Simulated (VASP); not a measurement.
# Ba3PbO (Pm-3m) in VASP: notebook

One crystal, Ba3PbO, is run at these levels: PBEsol; tasks: single point.

Everything below comes from runs of VASP 6.6.1. Logs are shortened: lines on timing, memory, paths and dates and some standing lists are left out, and cuts for length are marked.

## Step 1: The structure

Symmetry: Pm-3m, No. 221, cubic system. The conventional cell has a = 5.549 Å, b = 5.549 Å, c = 5.549 Å, α = 90.00°, β = 90.00°, γ = 90.00°. Around Ba (site symmetry 4/mmm) lie 2 O at 2.77 Å. Around Pb (site symmetry m-3m) lie 12 Ba at 3.92 Å. O (site symmetry m-3m) has 6 Ba at 2.77 Å as nearest neighbours.

## Step 2: Single point, PBEsol

The input, INCAR:

```
PREC     = Accurate       # precision mode
ENCUT    = 520            # plane-wave cutoff, eV
EDIFF    = 1E-6           # SCF threshold, eV
ISMEAR   = -1             # smearing method
SIGMA    = 0.05           # smearing width, eV
LREAL    = False          # projectors in reciprocal space
LASPH    = True           # aspherical terms in the spheres
NELM     = 60             # most SCF steps
ALGO     = Normal         # electronic algorithm
ISIF     = 2              # what is computed and relaxed
LWAVE    = False          # write WAVECAR
LCHARG   = False          # write CHGCAR
GGA      = PS             # functional
NBANDS   = 33             # bands
```

The input, KPOINTS:

```
Automatic mesh
0
Gamma
  4 4 4
```

The input, POSCAR:

```
Ba3PbO
1.0
    5.5485077119      0.0000000000      0.0000000000
    0.0000000000      5.5485077119      0.0000000000
    0.0000000000      0.0000000000      5.5485077119
Ba Pb O
3 1 1
Direct
    0.0000000000      0.5000000000      0.5000000000
    0.5000000000      0.0000000000      0.5000000000
    0.5000000000      0.5000000000      0.0000000000
    0.0000000000      0.0000000000      0.0000000000
    0.5000000000      0.5000000000      0.5000000000
```

Potentials or basis: VASP PAW PBE potentials, release 64 (Ba_sv, Pb_d, O).

The run is started by

```bash
$ cat potpaw_PBE.64/Ba_sv/POTCAR potpaw_PBE.64/Pb_d/POTCAR potpaw_PBE.64/O/POTCAR > POTCAR
$ mpirun -np 1 vasp_std > vasp.out
```

OUTCAR:

```text
PREC = Accurate
   ENCUT = 520
   EDIFF = 1E-6
   ISMEAR = -1
   LREAL = False
   LASPH = True
   NELM = 60
   ISIF = 2
   GGA = PS

 ion  position               nearest neighbor table
   1  0.000  0.500  0.500-   5 2.77   5 2.77   4 3.92   2 3.92   3 3.92   4 3.92   2 3.92   4 3.92
                             4 3.92   2 3.92   3 3.92   3 3.92   3 3.92   2 3.92
   2  0.500  0.000  0.500-   5 2.77   5 2.77   4 3.92   1 3.92   3 3.92   4 3.92   1 3.92   3 3.92
                             3 3.92   3 3.92   1 3.92   4 3.92   4 3.92   1 3.92
   3  0.500  0.500  0.000-   5 2.77   5 2.77   4 3.92   1 3.92   1 3.92   2 3.92   2 3.92   2 3.92
                             4 3.92   2 3.92   1 3.92   4 3.92   1 3.92   4 3.92
   4  0.000  0.000  0.000-   1 3.92   2 3.92   3 3.92   1 3.92   2 3.92   1 3.92   3 3.92   1 3.92
                             2 3.92   3 3.92   2 3.92   3 3.92
   5  0.500  0.500  0.500-   1 2.77   2 2.77   3 2.77   3 2.77   2 2.77   1 2.77

  LATTYP: Found a simple cubic cell.
 ALAT       =     5.5485077119

  Lattice vectors:

 A1 = (   5.5485077119,   0.0000000000,   0.0000000000)
 A2 = (   0.0000000000,   5.5485077119,   0.0000000000)
 A3 = (   0.0000000000,   0.0000000000,   5.5485077119)

Analysis of symmetry for initial positions (statically):
=====================================================================
 Subroutine PRICEL returns:
 Original cell was already a primitive cell.

 Routine SETGRP: Setting up the symmetry group for a
 simple cubic supercell.

 Subroutine GETGRP returns: Found 48 space group operations
 (whereof 48 operations were pure point group operations)
 out of a pool of 48 trial point group operations.

The static configuration has the point symmetry O_h .

Analysis of symmetry for dynamics (positions and initial velocities):
=====================================================================
 Subroutine PRICEL returns:
 Original cell was already a primitive cell.

 Routine SETGRP: Setting up the symmetry group for a
 simple cubic supercell.

 Subroutine GETGRP returns: Found 48 space group operations
 (whereof 48 operations were pure point group operations)
 out of a pool of 48 trial point group operations.

The dynamic configuration has the point symmetry O_h .

 Subroutine INISYM returns: Found 48 space group operations
 (whereof 48 operations are pure point group operations),
 and found     1 'primitive' translations

----------------------------------------------------------------------------------------

[... 86 lines left out ...]
   NSW    =      0    number of steps for IOM
   IBRION =     -1    ionic relax: 0-MD 1-quasi-New 2-CG
   NFREE  =      0    steps in history (QN), initial steepest desc. (CG)
   ISIF   =      2    stress and relaxation
   ISYM   =      2    0-nonsym 1-usesym 2-fastsym
   POTIM  = 0.5000    time-step for ionic-motion
   TEBEG  =    0.0;   TEEND  =   0.0 temperature during run
   PSTRESS=    0.0 pullay stress
   NELECT =      50.0000    total number of electrons
   NUPDOWN=      -1.0000    fix difference up-down
   EMIN   =  10.00;   EMAX   =-10.00  energy-range for DOS
   EFERMI =   0.00;   METHOD = LEGACY
   ISMEAR =    -1;   SIGMA  =   0.05  broadening in eV -4-tet -1-fermi 0-gaus
   EFERMI_NEDOS =   21; number of points for ismear=-14 and -15
   IALGO  =     38    algorithm
   IMIX   =      4    mixing-type and parameters
     AMIX     =   0.40;   BMIX     =  1.00
     AMIX_MAG =   1.60;   BMIX_MAG =  1.00
  volume/ion in A,a.u.               =      34.16       230.54
  Fermi-wavevector in a.u.,A,eV,Ry     =   1.086981  2.054096 16.075662  1.181528
  Thomas-Fermi vector in A             =   2.223130
   LORBIT       =      0    0 simple, 1 ext, 2 COOP (PROOUT), +10 PAW based schemes
   GGA     = PS    functional components
   LHFCALC =     F    Hartree Fock is set to
   AEXX    =    0.0000 exact exchange contribution
   IVDW    =     0    specifies the selected vdW correction
   LEPSILON=     F    determine dielectric tensor
   LRPA    =     F    only Hartree local field effects (RPA)
 non-spin polarized calculation
  energy-cutoff  :      520.00
  volume of cell :      170.82
 maximum number of plane-waves:      4636
 NGX is ok and might be reduce to    42
   NGX = 21   NGY = 21   NGZ = 21

 number of electron      49.9999992 magnetization

 Free energy of the ion-electron system (eV)
  ---------------------------------------------------
  ext. energy  EPLUGINS =         0.00000000
  ---------------------------------------------------
  free energy    TOTEN  =       -22.58238974 eV

  energy without entropy =      -22.57811175  energy(sigma->0) =      -22.58025075

 E-fermi :   3.5610     XC(G=0):  -9.0755

 val. band max:        3.3000830320   @ k =   0.0000   0.0000   0.0000
 cond. band min:       3.6045528467   @ k =   0.0000   0.0000   0.0000
 fundamental gap:      0.3044698147
 Fermi energy:         3.5609717074

 k-point     1 :       0.0000    0.0000    0.0000
  band No.  band energies     occupation
      1     -25.0065      2.00000
      2     -24.7910      2.00000
      3     -24.7910      2.00000
      4     -14.0007      2.00000
      5     -12.3472      2.00000
      6     -12.3472      2.00000
[... 349 lines left out ...]
     32       5.5656      0.00000
     33       7.5767      0.00000

------------------------ aborting loop because EDIFF is reached ----------------------------------------

  FORCE on cell =-STRESS in cart. coord.  units (eV):
  Direction    XX          YY          ZZ          XY          YZ          ZX
  --------------------------------------------------------------------------------------
  -------------------------------------------------------------------------------------
  Total       -2.0280482     -2.0280482     -2.0280482     -0.0000000      0.0000000     -0.0000000
  in kB      -19.0221790    -19.0221790    -19.0221790     -0.0000000      0.0000000     -0.0000000
  external PRESSURE =     -19.0221790 kB  Pullay stress =       0.0000000 kB

 VOLUME and BASIS-vectors are now :
 -----------------------------------------------------------------------------
  energy-cutoff  :      520.00
  volume of cell :      170.82
      direct lattice vectors                 reciprocal lattice vectors
     5.548507712  0.000000000  0.000000000     0.180228640  0.000000000  0.000000000
     0.000000000  5.548507712  0.000000000     0.000000000  0.180228640  0.000000000
     0.000000000  0.000000000  5.548507712     0.000000000  0.000000000  0.180228640

 POSITION                                       TOTAL-FORCE (eV/Angst)
 -----------------------------------------------------------------------------------
      0.00000      2.77425      2.77425         0.000000      0.000000      0.000000
      2.77425      0.00000      2.77425         0.000000      0.000000      0.000000
      2.77425      2.77425      0.00000         0.000000      0.000000      0.000000
      0.00000      0.00000      0.00000         0.000000      0.000000      0.000000
      2.77425      2.77425      2.77425         0.000000      0.000000      0.000000
 -----------------------------------------------------------------------------------
    total drift:                                0.000000     -0.000000     -0.000000

  FREE ENERGIE OF THE ION-ELECTRON SYSTEM (eV)
  ---------------------------------------------------
  free  energy   TOTEN  =       -22.5823897448 eV

  energy  without entropy=      -22.5781117474  energy(sigma->0) =      -22.58025075
```

Run time: 95 s. Hardware: 1 thread of Intel Xeon 8259CL, shared host; peak memory 0.28 GiB.

Results:

```yaml
Free_energy: -22.5824 eV
Pressure: -1.9 GPa
Band_gap_on_the_k_mesh: none (metal or under the smearing width)
```

Caveat: the PAW data sets were made with another functional, which shifts forces and pressure a little. Spin-orbit coupling is left out, which matters for the levels of Ba, Pb.

(Part 1 of 2 ends here.)
